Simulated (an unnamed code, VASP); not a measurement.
## CoSi2: VASP beside the unnamed code

Aim: how closely do two programs agree when they are given the same cell, functional and k mesh? The cell is taken from a series of runs on this material, whose earlier steps may have relaxed, scaled, displaced or heated it; both programs get it as it stands.

Main program and level: unnamed code; plane waves, with VASP 6.6.1 beside it; PBEsol.

## 1. Set-up

It takes space group I4/mmm (No. 139, tetragonal). Conventional cell: a = 3.869 Å, b = 3.869 Å, c = 5.143 Å, α = 90.00°, β = 90.00°, γ = 90.00°. Si has 4 Co at 2.32 Å and 2 Si at 2.57 Å nearest. Nearest to Co lie 8 Si at 2.32 Å. Farther neighbours are not listed.

## 2. VASP: zone-centre phonons, PBEsol

Second derivatives magnify differences that forces hide, and they need a tight electronic threshold.

Lines of VASP's logs that name or quote its potential files are left out.

The input, INCAR:

```
SYSTEM = CoSi2
PREC = Accurate
ENCUT = 600
EDIFF = 1E-08
NELM = 120
ISMEAR = 1
SIGMA = 0.2
LREAL = .FALSE.
ALGO = Normal
GGA = PS
NBANDS = 14
LASPH = .TRUE.
LORBIT = 11
LWAVE = .FALSE.
LCHARG = .FALSE.
ISIF = 2
IBRION = 8
GGA_COMPAT = .FALSE.
KPAR = 2
```

The input, POSCAR:

```
CoSi2
1.0
    0.0000000000      2.7359632745      2.5712742758
    2.7359632745      0.0000000000      2.5712742758
    2.7359632745      2.7359632745      0.0000000000
Si Co
2 1
Direct
    0.2500000000      0.2500000000      0.2500000000
    0.7500000000      0.7500000000      0.7500000000
    0.0000000000      0.0000000000      0.0000000000
```

The input, KPOINTS:

```
Automatic mesh
0
Gamma
16 16 16
0 0 0
```

Potentials, in the order of the species: Si and Co (PBE family, release 64).

Launch:

```
> mpirun -np 2 vasp_std
```

Numbers of over 12 decimals in the logs are rounded to 6 here.

The program printed:

```text
[banner, memory and clock lines left out]
running    2 mpi-ranks, on    1 nodes
 distrk:  each k-point on    1 cores,    2 groups
 distr:  one band on    1 cores,    1 groups

 POSCAR found type information on POSCAR SiCo
 POSCAR found :  2 types and       3 ions
|                                                                             |
|               ----> ADVICE to this user running VASP <----                  |
|                                                                             |
|     You enforced a specific xc type in the INCAR file but a different       |
|     [... a line on the potential file left out ...]
|     I HOPE YOU KNOW WHAT YOU ARE DOING!                                     |
|                                                                             |

 LDA part: xc-table for (Slater+PW92), standard interpolation
 POSCAR, INCAR and KPOINTS ok, starting setup
 FFT: planning ... GRIDC
 FFT: planning ... GRID_SOFT
 FFT: planning ... GRID
 WAVECAR not read
 entering main loop
       N       E                     dE             d eps       ncg     rms          rms(c)
DAV:   1     0.691970022138E+02    0.69197E+02   -0.76124E+03  9780   0.130E+03
DAV:   2    -0.184469952392E+02   -0.87644E+02   -0.79834E+02 10162   0.239E+02
DAV:   3    -0.225079599378E+02   -0.40610E+01   -0.39435E+01 12924   0.578E+01
DAV:   4    -0.225879312662E+02   -0.79971E-01   -0.79829E-01 11490   0.757E+00
DAV:   5    -0.225903744746E+02   -0.24432E-02   -0.24429E-02 13322   0.142E+00    0.151E+01
DAV:   6    -0.266789602839E+02   -0.40886E+01   -0.34239E+01 11030   0.126E+02    0.190E+01
DAV:   7    -0.209590884494E+02    0.57199E+01   -0.14852E+01 12382   0.983E+01    0.339E+00
DAV:   8    -0.209757079816E+02   -0.16620E-01   -0.10967E+00 12024   0.807E+00    0.200E+00
DAV:   9    -0.209343857323E+02    0.41322E-01   -0.11257E-01 11970   0.660E+00    0.490E-01
DAV:  10    -0.209337696700E+02    0.61606E-03   -0.81657E-03 14546   0.145E+00    0.137E-01
DAV:  11    -0.209335450468E+02    0.22462E-03   -0.86605E-04 13976   0.569E-01    0.462E-02
DAV:  12    -0.209335599981E+02   -0.14951E-04   -0.57348E-05 12544   0.663E-02    0.218E-02
DAV:  13    -0.209335566651E+02    0.33331E-05   -0.58601E-06 14910   0.359E-02    0.675E-03
DAV:  14    -0.209335565681E+02    0.96987E-07   -0.13709E-06 15444   0.160E-02    0.289E-03
DAV:  15    -0.209335566513E+02   -0.83193E-07   -0.12417E-07 15164   0.611E-03    0.845E-04
DAV:  16    -0.209335566721E+02   -0.20793E-07   -0.10967E-08  7106   0.156E-03    0.307E-04
DAV:  17    -0.209335566766E+02   -0.45727E-08   -0.55983E-09  6296   0.569E-04
   1 F= -.20933557E+02 E0= -.20933768E+02  d E =0.633490E-03
 Linear response reoptimize wavefunctions to high precision
DAV:   1    -0.209335566775E+02   -0.83628E-09   -0.49353E-10  7304   0.285E-04
DAV:   2    -0.209335566775E+02   -0.14552E-10   -0.96426E-11  6080   0.901E-05
 Linear response DOF=           4
 Linear response progress:
  Degree of freedom:   1/  4
       N       E                     dE             d eps       ncg     rms          rms(c)
RMM:   1    -0.205508118224E-01   -0.20551E-01    0.23703E-02 76564   0.128E+00
RMM:   2    -0.177528243350E-01    0.27980E-02   -0.83999E-04 43281   0.576E-01    0.941E-02
RMM:   3    -0.179650354858E-01   -0.21221E-03   -0.51442E-04 50885   0.174E-01    0.508E-02
RMM:   4    -0.181581313578E-01   -0.19310E-03   -0.81745E-05 47598   0.718E-02    0.838E-03
RMM:   5    -0.181461802782E-01    0.11951E-04   -0.63711E-06 53075   0.210E-02    0.547E-03
RMM:   6    -0.181206640799E-01    0.25516E-04   -0.12471E-06 52194   0.945E-03    0.167E-03
RMM:   7    -0.181267142067E-01   -0.60501E-05   -0.91958E-08 47040   0.455E-03    0.839E-04
RMM:   8    -0.181330270393E-01   -0.63128E-05   -0.61558E-08 50878   0.247E-03    0.413E-04
RMM:   9    -0.181317845105E-01    0.12425E-05    0.86787E-08 54393   0.745E-04    0.796E-05
RMM:  10    -0.181318758438E-01   -0.91333E-07    0.86428E-08 57454   0.235E-04    0.259E-05
RMM:  11    -0.181318729877E-01    0.28561E-08    0.75984E-08 55632   0.764E-05    0.134E-05
 first order change of Fermi-energy  -0.38120E-04
 force on displaced ion       1 direction 1 :  -7.427   0.000   0.000
 Linear response progress:
  Degree of freedom:   2/  4
       N       E                     dE             d eps       ncg     rms          rms(c)
RMM:   1    -0.202187237749E-01   -0.20219E-01    0.38939E-02 43516   0.128E+00
RMM:   2    -0.180088454776E-01    0.22099E-02   -0.10464E-03 24486   0.551E-01    0.106E-01
RMM:   3    -0.181966047372E-01   -0.18776E-03   -0.48869E-04 28470   0.169E-01    0.549E-02
RMM:   4    -0.184095556226E-01   -0.21295E-03   -0.90487E-05 27233   0.717E-02    0.943E-03
RMM:   5    -0.183969241191E-01    0.12632E-04   -0.70096E-06 29768   0.214E-02    0.548E-03
RMM:   6    -0.183849482606E-01    0.11976E-04   -0.19780E-06 24976   0.147E-02    0.552E-03
RMM:   7    -0.183833681577E-01    0.15801E-05    0.98243E-09 23531   0.103E-02    0.673E-04
RMM:   8    -0.183902407141E-01   -0.68726E-05   -0.49005E-08 29541   0.254E-03    0.495E-04
RMM:   9    -0.183892097037E-01    0.10310E-05   -0.58442E-09 30034   0.908E-04    0.129E-04
RMM:  10    -0.183886664038E-01    0.54330E-06    0.83854E-09 30955   0.387E-04    0.579E-05
RMM:  11    -0.183887614102E-01   -0.95006E-07   -0.19505E-09 29800   0.143E-04    0.133E-05
RMM:  12    -0.183887496005E-01    0.11810E-07   -0.16892E-10 33407   0.491E-05    0.115E-05
RMM:  13    -0.183887546972E-01   -0.50967E-08   -0.15765E-09 28412   0.265E-05    0.149E-06
 first order change of Fermi-energy  -0.17661E-03
 force on displaced ion       1 direction 3 :  -0.000  -0.000 -10.383
 Linear response progress:
  Degree of freedom:   3/  4
       N       E                     dE             d eps       ncg     rms          rms(c)
RMM:   1    -0.175758583310E+00   -0.17576E+00   -0.13517E-01 28501   0.267E+00
RMM:   2    -0.171949516990E+00    0.38091E-02   -0.30414E-03 24706   0.734E-01    0.190E-01
RMM:   3    -0.171878534780E+00    0.70982E-04   -0.58022E-04 27033   0.180E-01    0.111E-01
RMM:   4    -0.172442772241E+00   -0.56424E-03   -0.34530E-04 28726   0.130E-01    0.101E-02
RMM:   5    -0.172424826365E+00    0.17946E-04   -0.16565E-05 28963   0.349E-02    0.516E-03
RMM:   6    -0.172419284169E+00    0.55422E-05   -0.12922E-06 26757   0.118E-02    0.435E-03
RMM:   7    -0.172402911742E+00    0.16372E-04   -0.44808E-07 27024   0.768E-03    0.990E-04
RMM:   8    -0.172392917765E+00    0.99940E-05   -0.82989E-08 29939   0.205E-03    0.436E-04
RMM:   9    -0.172388008517E+00    0.49092E-05   -0.12359E-08 27701   0.793E-04    0.847E-05
RMM:  10    -0.172388046265E+00   -0.37748E-07   -0.57912E-09 30171   0.252E-04    0.309E-05
RMM:  11    -0.172388071091E+00   -0.24826E-07   -0.55295E-09 30607   0.113E-04    0.121E-05
RMM:  12    -0.172387976514E+00    0.94578E-07   -0.45656E-09 31345   0.566E-05    0.215E-06
RMM:  13    -0.172387962178E+00    0.14336E-07    0.10577E-08 32231   0.367E-05    0.993E-07
RMM:  14    -0.172387967363E+00   -0.51852E-08    0.34322E-09 30252   0.339E-05    0.518E-07
 first order change of Fermi-energy   0.22975E-03
 force on displaced ion       3 direction 1 : -11.208   0.000   0.000
 Linear response progress:
  Degree of freedom:   4/  4
       N       E                     dE             d eps       ncg     rms          rms(c)
RMM:   1    -0.175246565044E+00   -0.17525E+00   -0.13002E-01 16034   0.265E+00
RMM:   2    -0.172263372132E+00    0.29832E-02   -0.28191E-03 13952   0.699E-01    0.189E-01
RMM:   3    -0.172205891366E+00    0.57481E-04   -0.49551E-04 15316   0.167E-01    0.111E-01
RMM:   4    -0.172831911261E+00   -0.62602E-03   -0.35977E-04 16071   0.134E-01    0.808E-03
RMM:   5    -0.172791262705E+00    0.40649E-04   -0.13288E-05 16257   0.325E-02    0.481E-03
RMM:   6    -0.172767833050E+00    0.23430E-04   -0.10756E-06 16419   0.864E-03    0.241E-03
RMM:   7    -0.172757341299E+00    0.10492E-04   -0.16055E-07 13949   0.508E-03    0.107E-03
RMM:   8    -0.172747273584E+00    0.10068E-04   -0.36218E-08 16521   0.180E-03    0.326E-04
RMM:   9    -0.172744479889E+00    0.27937E-05   -0.72021E-09 14413   0.727E-04    0.149E-04
RMM:  10    -0.172743740471E+00    0.73942E-06   -0.34424E-09 15095   0.391E-04    0.278E-05
RMM:  11    -0.172743598790E+00    0.14168E-06   -0.32436E-09 16984   0.146E-04    0.107E-05
RMM:  12    -0.172743660886E+00   -0.62096E-07   -0.34471E-09 17553   0.595E-05    0.435E-06
RMM:  13    -0.172743627421E+00    0.33464E-07   -0.43105E-09 17736   0.398E-05    0.923E-07
RMM:  14    -0.172743625798E+00    0.16238E-08   -0.34489E-09 17107   0.304E-05    0.345E-07
 first order change of Fermi-energy   0.76079E-04
 force on displaced ion       3 direction 3 :   0.000   0.000 -11.426
 Linear response finished
```

From OUTCAR (step 2):

```text
ion  position               nearest neighbor table
   1  0.250  0.250  0.250-   3 2.32   3 2.32   3 2.32   3 2.32   2 2.57   2 2.57   2 2.74   2 2.74
                             2 2.74   2 2.74
   2  0.750  0.750  0.750-   3 2.32   3 2.32   3 2.32   3 2.32   1 2.57   1 2.57   1 2.74   1 2.74
                             1 2.74   1 2.74
   3  0.000  0.000  0.000-   2 2.32   2 2.32   1 2.32   2 2.32   1 2.32   1 2.32   2 2.32   1 2.32

  LATTYP: Found a body centered tetragonal cell.
 ALAT       =     3.8692363690
 C/A-ratio  =     1.3290861713

 Subroutine GETGRP returns: Found 16 space group operations
 (whereof 16 operations were pure point group operations)

The static configuration has the point symmetry D_4h.

 Found    349 irreducible k-points:

   k-points           NKPTS =    349   k-points in BZ     NKDIM =    349   number of bands    NBANDS=     14

   dimension x,y,z NGX =    30 NGY =   30 NGZ =   32
   dimension x,y,z NGXF=    60 NGYF=   60 NGZF=   64

   ENCUT  =  600.0 eV  44.10 Ry    6.64 a.u.   7.50  7.50  7.73*2*pi/ulx,y,z

   NELECT =      17.0000    total number of electrons

 k-points in reciprocal lattice and weights: Automatic mesh
   0.00000000  0.00000000  0.00000000       0.000
   0.06250000 -0.00000000  0.00000000       0.002
   0.12500000 -0.00000000  0.00000000       0.002
   0.18750000 -0.00000000  0.00000000       0.002
   0.25000000 -0.00000000  0.00000000       0.002
   0.31250000 -0.00000000  0.00000000       0.002
   0.37500000 -0.00000000  0.00000000       0.002
   0.43750000 -0.00000000  0.00000000       0.002
   0.50000000 -0.00000000  0.00000000       0.001
[...]
-0.31250000  0.18750000  0.50000000       0.001
  -0.25000000  0.25000000  0.50000000       0.000

 average (electrostatic) potential at core
       1 -79.2369       2 -79.2369       3 -78.1035

  Total       -1.6525706     -1.6525706      0.0116143      0.0000000      0.0000000     -0.0000000
  in kB      -68.7815065    -68.7815065      0.4833961      0.0000000      0.0000000     -0.0000000
  external PRESSURE =     -45.6932056 kB  Pullay stress =       0.0000000 kB

  energy-cutoff  :      600.00
  volume of cell :       38.49
      direct lattice vectors                 reciprocal lattice vectors
     0.000000000  2.735963274  2.571274276    -0.182750991  0.182750991  0.194456113
     2.735963274  0.000000000  2.571274276     0.182750991 -0.182750991  0.194456113
     2.735963274  2.735963274  0.000000000     0.182750991  0.182750991 -0.194456113

 POSITION                                       TOTAL-FORCE (eV/Angst)
 -----------------------------------------------------------------------------------
      1.36798      1.36798      1.28564         0.000000      0.000000      0.000000
      4.10394      4.10394      3.85691         0.000000     -0.000000     -0.000000
      0.00000      0.00000      0.00000        -0.000000     -0.000000     -0.000000
 -----------------------------------------------------------------------------------
    total drift:                                0.000000     -0.000000     -0.000000

 Eigenvectors and eigenvalues of the dynamical matrix
 ----------------------------------------------------

   1 f  =   11.446229 THz    71.918778 2PiTHz  381.805103 cm-1    47.337778 meV
             X         Y         Z           dx          dy          dz
      1.367982  1.367982  1.285637     0.000000   -0.000000   -0.707107
      4.103945  4.103945  3.856911     0.000000    0.000000    0.707107
      0.000000  0.000000  0.000000    -0.000000   -0.000000    0.000000

   2 f  =    9.852952 THz    61.907926 2PiTHz  328.659115 cm-1    40.748519 meV
             X         Y         Z           dx          dy          dz
      1.367982  1.367982  1.285637     0.000000    0.000000    0.505916
      4.103945  4.103945  3.856911     0.000000    0.000000    0.505916
      0.000000  0.000000  0.000000     0.000000    0.000000   -0.698640

   3 f  =    9.759942 THz    61.323521 2PiTHz  325.556608 cm-1    40.363857 meV
             X         Y         Z           dx          dy          dz
      1.367982  1.367982  1.285637     0.449815   -0.231735    0.000000
      4.103945  4.103945  3.856911     0.449815   -0.231735   -0.000000
      0.000000  0.000000  0.000000    -0.620960    0.319905    0.000000

   4 f  =    9.759942 THz    61.323521 2PiTHz  325.556608 cm-1    40.363857 meV
             X         Y         Z           dx          dy          dz
      1.367982  1.367982  1.285637     0.231735    0.449815    0.000000
      4.103945  4.103945  3.856911     0.231735    0.449815   -0.000000
      0.000000  0.000000  0.000000    -0.319905   -0.620960    0.000000

   5 f  =    8.970818 THz    56.365313 2PiTHz  299.234284 cm-1    37.100306 meV
             X         Y         Z           dx          dy          dz
      1.367982  1.367982  1.285637    -0.041857    0.705867   -0.000000
      4.103945  4.103945  3.856911     0.041857   -0.705867    0.000000
      0.000000  0.000000  0.000000     0.000000   -0.000000    0.000000

   6 f  =    8.970818 THz    56.365313 2PiTHz  299.234284 cm-1    37.100306 meV
             X         Y         Z           dx          dy          dz
      1.367982  1.367982  1.285637     0.705867    0.041857   -0.000000
      4.103945  4.103945  3.856911    -0.705867   -0.041857    0.000000
      0.000000  0.000000  0.000000    -0.000000    0.000000    0.000000

   7 f/i=    0.000649 THz     0.004081 2PiTHz    0.021665 cm-1     0.002686 meV
             X         Y         Z           dx          dy          dz
      1.367982  1.367982  1.285637    -0.349260   -0.349260   -0.000000
      4.103945  4.103945  3.856911    -0.349260   -0.349260    0.000000
      0.000000  0.000000  0.000000    -0.505998   -0.505998    0.000000

   8 f/i=    0.000649 THz     0.004081 2PiTHz    0.021665 cm-1     0.002686 meV
             X         Y         Z           dx          dy          dz
      1.367982  1.367982  1.285637    -0.349260    0.349260   -0.000000
      4.103945  4.103945  3.856911    -0.349260    0.349260    0.000000
      0.000000  0.000000  0.000000    -0.505998    0.505998    0.000000

   9 f/i=    0.000987 THz     0.006201 2PiTHz    0.032920 cm-1     0.004082 meV
             X         Y         Z           dx          dy          dz
      1.367982  1.367982  1.285637     0.000000    0.000000   -0.494013
      4.103945  4.103945  3.856911     0.000000    0.000000   -0.494013
      0.000000  0.000000  0.000000     0.000000    0.000000   -0.715473

 ELASTIC MODULI CONTR FROM IONIC RELAXATION (kBar)
 Direction    XX          YY          ZZ          XY          YZ          ZX
 --------------------------------------------------------------------------------
 XX           0.0000      0.0000      0.0000      0.0000      0.0000      0.0000
 YY           0.0000      0.0000      0.0000      0.0000      0.0000      0.0000
 ZZ           0.0000      0.0000      0.0000      0.0000      0.0000      0.0000
 XY           0.0000      0.0000      0.0000   -323.7478     -0.0000      0.0000
 YZ           0.0000      0.0000      0.0000     -0.0000   -649.0579     -0.0000
 ZX           0.0000      0.0000      0.0000      0.0000     -0.0000   -651.4364
 --------------------------------------------------------------------------------
```

(Part 1 of 2 ends here.)

[Lines on the potential files, build, host, timing and source positions are cut from VASP's logs without a mark.]

[Logs are printed without paths, hosts, clocks, repeated set-up lines and the standing remarks that a program may print on its own settings, such as how far it seeks lower states.]

[Hosts, paths, dates, database ids (printed as entryN), source tags and the programs' standing remarks are cut or masked in the printed files.]

[VASP runs that did not converge can be left out without a line of their own.]
